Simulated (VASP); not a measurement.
# SrAlGe (P-6m2) in VASP: single point with PBE

Aim: the single point of SrAlGe with PBE.

All numbers are computed with VASP 6.6.1; they aren't measurements. Logs are shortened: lines on timing, memory, paths and dates and some standing lists are left out, and cuts for length are marked.

### Step 1. The crystal as given

Symmetry: P-6m2, No. 187, hexagonal system. The conventional cell has a = 4.297 Å, b = 4.297 Å, c = 4.779 Å, α = 90.00°, β = 90.00°, γ = 120.00°. Sr (site symmetry -6m2) is surrounded by 6 Al at 3.44 Å and 6 Ge at 3.44 Å. Al (site symmetry -6m2) is surrounded by 3 Ge at 2.48 Å. Around Ge (site symmetry -6m2) lie 3 Al at 2.48 Å.

The cell comes from a database or a generator and needn't be the stable form of this composition.

### Step 2. Single point, PBE

INCAR

```
SYSTEM = SrAlGe
ALGO = Normal
EDIFF = 1E-7
ENCUT = 520
GGA = PE
ISIF = 2
ISMEAR = 1
LASPH = .True.
LCHARG = .True.
LELF = .True.
LREAL = .False.
LVHAR = .True.
LWAVE = .False.
NBANDS = 20
NELM = 100
PREC = Accurate
SIGMA = 0.05
```

KPOINTS

```
k-points
0
Gamma
  7 7 6
  0 0 0
```

POSCAR

```
SrAlGe
1.0
    4.2965194800      0.0000000000      0.0000000000
   -2.1482597400      3.7208950200      0.0000000000
    0.0000000000      0.0000000000      4.7790221900
Sr Al Ge
1 1 1
Direct
    0.0000000000      0.0000000000      0.0000000000
    0.6666666700      0.3333333300      0.5000000000
    0.3333333300      0.6666666700      0.5000000000
```

Potentials or basis: VASP PAW PBE potentials, release 64 (Sr_sv, Al, Ge_d).

Started as:

```sh
cat potpaw_PBE.64/Sr_sv/POTCAR potpaw_PBE.64/Al/POTCAR potpaw_PBE.64/Ge_d/POTCAR > POTCAR
mpirun -np 1 vasp_std > vasp.out
```

OUTCAR:

```text
SYSTEM = SrAlGe
   EDIFF = 1E-7
   ENCUT = 520
   GGA = PE
   ISIF = 2
   ISMEAR = 1
   LASPH = .True.
   LREAL = .False.
   NELM = 100
   PREC = Accurate

 ion  position               nearest neighbor table
   1  0.000  0.000  0.000-   2 3.44   3 3.44   2 3.44   3 3.44   2 3.44   2 3.44   3 3.44   3 3.44
                             2 3.44   2 3.44   3 3.44   3 3.44
   2  0.667  0.333  0.500-   3 2.48   3 2.48   3 2.48   1 3.44   1 3.44   1 3.44   1 3.44   1 3.44
                             1 3.44
   3  0.333  0.667  0.500-   2 2.48   2 2.48   2 2.48   1 3.44   1 3.44   1 3.44   1 3.44   1 3.44
                             1 3.44

  LATTYP: Found a hexagonal cell.
 ALAT       =     4.2965194800
 C/A-ratio  =     1.1123008315

  Lattice vectors:

 A1 = (   4.2965194800,   0.0000000000,   0.0000000000)
 A2 = (  -2.1482597400,   3.7208950200,   0.0000000000)
 A3 = (   0.0000000000,   0.0000000000,   4.7790221900)

Analysis of symmetry for initial positions (statically):
=====================================================================
 Subroutine PRICEL returns:
 Original cell was already a primitive cell.

 Routine SETGRP: Setting up the symmetry group for a
 hexagonal supercell.

 Subroutine GETGRP returns: Found 12 space group operations
 (whereof 12 operations were pure point group operations)
 out of a pool of 24 trial point group operations.

The static configuration has the point symmetry D_3h.

Analysis of symmetry for dynamics (positions and initial velocities):
=====================================================================
 Subroutine PRICEL returns:
 Original cell was already a primitive cell.

 Routine SETGRP: Setting up the symmetry group for a
 hexagonal supercell.

 Subroutine GETGRP returns: Found 12 space group operations
 (whereof 12 operations were pure point group operations)
 out of a pool of 24 trial point group operations.

The dynamic configuration has the point symmetry D_3h.

 Subroutine INISYM returns: Found 12 space group operations
 (whereof 12 operations are pure point group operations),
 and found     1 'primitive' translations

----------------------------------------------------------------------------------------

                                     Primitive cell

  volume of cell :      76.4017

  direct lattice vectors                    reciprocal lattice vectors
     4.296519480  0.000000000  0.000000000     0.232746530  0.134376272  0.000000000
    -2.148259740  3.720895020  0.000000000     0.000000000  0.268752543  0.000000000
     0.000000000  0.000000000  4.779022190     0.000000000  0.000000000  0.209247825

  length of vectors
     4.296519480  4.296519482  4.779022190     0.268752543  0.268752543  0.209247825

  position of ions in fractional coordinates (direct lattice)
     0.000000000  0.000000000  0.000000000
     0.666666670  0.333333330  0.500000000
     0.333333330  0.666666670  0.500000000

  ion indices of the primitive-cell ions
   primitive index   ion index
                 1           1
                 2           2
                 3           3

----------------------------------------------------------------------------------------

 KPOINTS: k-points

Automatic generation of k-mesh.
 Grid dimensions read from file:
 generate k-points for:    7    7    6

 Generating k-lattice:

  Cartesian coordinates                     Fractional coordinates (reciprocal lattice)
     0.033249504  0.019196610  0.000000000     0.142857143  0.000000000  0.000000000
     0.000000000  0.038393220  0.000000000     0.000000000  0.142857143  0.000000000
     0.000000000  0.000000000  0.034874638     0.000000000  0.000000000  0.166666667

  Length of vectors
     0.038393220  0.038393220  0.034874638

  Shift w.r.t. Gamma in fractional coordinates (k-lattice)
     0.000000000  0.000000000  0.000000000

 Subroutine IBZKPT returns following result:
 ===========================================

 Found     32 irreducible k-points:

 Following reciprocal coordinates:
            Coordinates               Weight
  0.000000  0.000000  0.000000      1.000000
  0.142857 -0.000000  0.000000      6.000000
  0.285714  0.000000  0.000000      6.000000
  0.428571  0.000000  0.000000      6.000000
  0.142857  0.142857  0.000000      6.000000
  0.285714  0.142857  0.000000     12.000000
[... 16 lines left out ...]
  0.428571  0.142857  0.333333     12.000000
  0.285714  0.285714  0.333333     12.000000
 [... further k-points ...]
   k-points           NKPTS =     32   k-points in BZ     NKDIM =     32   number of bands    NBANDS=     20
   number of dos      NEDOS =    301   number of ions     NIONS =      3
   total plane-waves  NPLWV =  36864
   dimension x,y,z NGX =    32 NGY =   32 NGZ =   36
   dimension x,y,z NGXF=    64 NGYF=   64 NGZF=   72
   ions per type =               1   1   1
   NGX,Y,Z   is equivalent  to a cutoff of  12.38, 12.38, 12.52 a.u.
   NGXF,Y,Z  is equivalent  to a cutoff of  24.76, 24.76, 25.05 a.u.
 SYSTEM =  SrAlGe
   PREC   = accura    normal or accurate (medium, high low for compatibility)
   ISTART =      0    job   : 0-new  1-cont  2-samecut
   ICHARG =      2    charge: 1-file 2-atom 10-const
   ISPIN  =      1    spin polarized calculation?
   LNONCOLLINEAR =      F non collinear calculations
   LSORBIT =      F    spin-orbit coupling
   LASPH  =      T    aspherical Exc in radial PAW
   ENCUT  =  520.0 eV  38.22 Ry    6.18 a.u.   7.99  7.99  8.89*2*pi/ulx,y,z
   NELM   =    100;   NELMIN=  2; NELMDL= -5     # of ELM steps
   EDIFF  = 0.1E-06   stopping-criterion for ELM
   LREAL  =      F    real-space projection
   EDIFFG = 0.1E-05   stopping-criterion for IOM
   NSW    =      0    number of steps for IOM
   IBRION =     -1    ionic relax: 0-MD 1-quasi-New 2-CG
   NFREE  =      0    steps in history (QN), initial steepest desc. (CG)
   ISIF   =      2    stress and relaxation
   ISYM   =      2    0-nonsym 1-usesym 2-fastsym
   POTIM  = 0.5000    time-step for ionic-motion
   TEBEG  =    0.0;   TEEND  =   0.0 temperature during run
   PSTRESS=    0.0 pullay stress
   NELECT =      27.0000    total number of electrons
   NUPDOWN=      -1.0000    fix difference up-down
   EMIN   =  10.00;   EMAX   =-10.00  energy-range for DOS
   EFERMI =   0.00;   METHOD = LEGACY
   ISMEAR =     1;   SIGMA  =   0.05  broadening in eV -4-tet -1-fermi 0-gaus
   EFERMI_NEDOS =   21; number of points for ismear=-14 and -15
   IALGO  =     38    algorithm
   IMIX   =      4    mixing-type and parameters
     AMIX     =   0.40;   BMIX     =  1.00
     AMIX_MAG =   1.60;   BMIX_MAG =  1.00
  volume/ion in A,a.u.               =      25.47       171.86
  Fermi-wavevector in a.u.,A,eV,Ry     =   1.157431  2.187227 18.226988  1.339646
  Thomas-Fermi vector in A             =   2.294042
   LORBIT       =      0    0 simple, 1 ext, 2 COOP (PROOUT), +10 PAW based schemes
   GGA     = PE    functional components
   LHFCALC =     F    Hartree Fock is set to
   AEXX    =    0.0000 exact exchange contribution
   IVDW    =     0    specifies the selected vdW correction
   LEPSILON=     F    determine dielectric tensor
   LRPA    =     F    only Hartree local field effects (RPA)
 non-spin polarized calculation
 Methfessel and Paxton  Order N= 1 SIGMA  =   0.05
  energy-cutoff  :      520.00
  volume of cell :       76.40
 maximum number of plane-waves:      2084
 NGX is ok and might be reduce to    32
   NGX = 15   NGY = 15   NGZ = 17

 number of electron      26.9999997 magnetization

 Free energy of the ion-electron system (eV)
  ---------------------------------------------------
  ext. energy  EPLUGINS =         0.00000000
  ---------------------------------------------------
  free energy    TOTEN  =       -11.31184810 eV

  energy without entropy =      -11.31193383  energy(sigma->0) =      -11.31187668

 E-fermi :   4.4597     XC(G=0):  -9.3945

 val. band max:        4.3804095302   @ k =   0.4286   0.1429   0.1667
 cond. band min:       4.4842902018   @ k =   0.2857   0.0000   0.1667
 fundamental gap:      0.1038806716
 Fermi energy:         4.4596990181

 k-point     1 :       0.0000    0.0000    0.0000
  band No.  band energies     occupation
      1     -31.0315      2.00000
      2     -19.8816      2.00000
      3     -19.8816      2.00000
      4     -19.8541      2.00000
      5     -19.8463      2.00000
      6     -19.8463      2.00000
[... 12 lines left out ...]
     19       8.6118      0.00000
     20       8.9212      0.00000

 k-point     2 :       0.1429   -0.0000    0.0000
  band No.  band energies     occupation
      1     -31.0297      2.00000
      2     -19.8817      2.00000
      3     -19.8810      2.00000
      4     -19.8536      2.00000
      5     -19.8467      2.00000
      6     -19.8464      2.00000
[... 12 lines left out ...]
     19       8.3547      0.00000
     20       8.7611      0.00000

 k-point     3 :       0.2857    0.0000    0.0000
  band No.  band energies     occupation
      1     -31.0256      2.00000
      2     -19.8819      2.00000
      3     -19.8795      2.00000
      4     -19.8526      2.00000
      5     -19.8474      2.00000
      6     -19.8466      2.00000
[... 12 lines left out ...]
     19       8.4508      0.00000
     20       9.2523      0.00000

 k-point     4 :       0.4286    0.0000    0.0000
  band No.  band energies     occupation
      1     -31.0223      2.00000
      2     -19.8821      2.00000
      3     -19.8783      2.00000
      4     -19.8518      2.00000
      5     -19.8480      2.00000
      6     -19.8467      2.00000
[... 12 lines left out ...]
     19       9.4559      0.00000
     20      10.1829      0.00000

 k-point     5 :       0.1429    0.1429    0.0000
  band No.  band energies     occupation
      1     -31.0267      2.00000
      2     -19.8817      2.00000
      3     -19.8800      2.00000
      4     -19.8529      2.00000
      5     -19.8472      2.00000
      6     -19.8466      2.00000
[... 12 lines left out ...]
     19       8.6412      0.00000
     20       9.2778      0.00000
[... 353 lines left out ...]
      6     -19.8468      2.00000
[... 12 lines left out ...]
     19       8.9131      0.00000
     20       9.4701      0.00000

 k-point    22 :       0.2857    0.1429    0.3333
  band No.  band energies     occupation
      1     -31.0221      2.00000
      2     -19.8817      2.00000
      3     -19.8789      2.00000
      4     -19.8515      2.00000
      5     -19.8475      2.00000
      6     -19.8470      2.00000
[... 12 lines left out ...]
     19       9.4971      0.00000
     20       9.9838      0.00000

 k-point    23 :       0.4286    0.1429    0.3333
  band No.  band energies     occupation
      1     -31.0205      2.00000
      2     -19.8817      2.00000
      3     -19.8785      2.00000
      4     -19.8511      2.00000
      5     -19.8477      2.00000
      6     -19.8471      2.00000
[... 12 lines left out ...]
     19       9.9733      0.00000
     20      10.0364      0.00000

 k-point    24 :       0.2857    0.2857    0.3333
  band No.  band energies     occupation
      1     -31.0201      2.00000
      2     -19.8808      2.00000
      3     -19.8792      2.00000
      4     -19.8510      2.00000
      5     -19.8477      2.00000
      6     -19.8472      2.00000
[... 12 lines left out ...]
     19       9.3430      0.00000
     20       9.8780      0.00000

 [... further k-points ...]
[... 5 lines left out ...]
  --------------------------------------------------------------------------------------
  -------------------------------------------------------------------------------------
  Total        0.4594858      0.4594858      0.1636774      0.0000000      0.0000000      0.0000000
  in kB        9.6356143      9.6356143      3.4323857      0.0000000      0.0000000      0.0000000
  external PRESSURE =       7.5678714 kB  Pullay stress =       0.0000000 kB

 VOLUME and BASIS-vectors are now :
 -----------------------------------------------------------------------------
  energy-cutoff  :      520.00
  volume of cell :       76.40
      direct lattice vectors                 reciprocal lattice vectors
     4.296519480  0.000000000  0.000000000     0.232746530  0.134376272  0.000000000
    -2.148259740  3.720895020  0.000000000     0.000000000  0.268752543  0.000000000
     0.000000000  0.000000000  4.779022190     0.000000000  0.000000000  0.209247825

 POSITION                                       TOTAL-FORCE (eV/Angst)
 -----------------------------------------------------------------------------------
      0.00000      0.00000      0.00000         0.000000     -0.000000      0.000000
      2.14826      1.24030      2.38951         0.000000      0.000000      0.000000
     -0.00000      2.48060      2.38951        -0.000000      0.000000      0.000000
 -----------------------------------------------------------------------------------
    total drift:                                0.000017     -0.000010     -0.000000

  FREE ENERGIE OF THE ION-ELECTRON SYSTEM (eV)
  ---------------------------------------------------
  free  energy   TOTEN  =       -11.3118481036 eV

  energy  without entropy=      -11.3119338339  energy(sigma->0) =      -11.31187668
```

It took 17 s on 1 thread of Intel Xeon 6975P-C (Granite Rapids), shared host; peak memory 0.21 GiB.

What came out:

```
Free energy            : -11.3118 eV
Pressure               : 0.8 GPa
Band gap on the k mesh : none (metal or under the smearing width)
```

Stress tensor (GPa, compression positive):
```
0.96 0.00 0.00
0.00 0.96 0.00
0.00 0.00 0.34
```
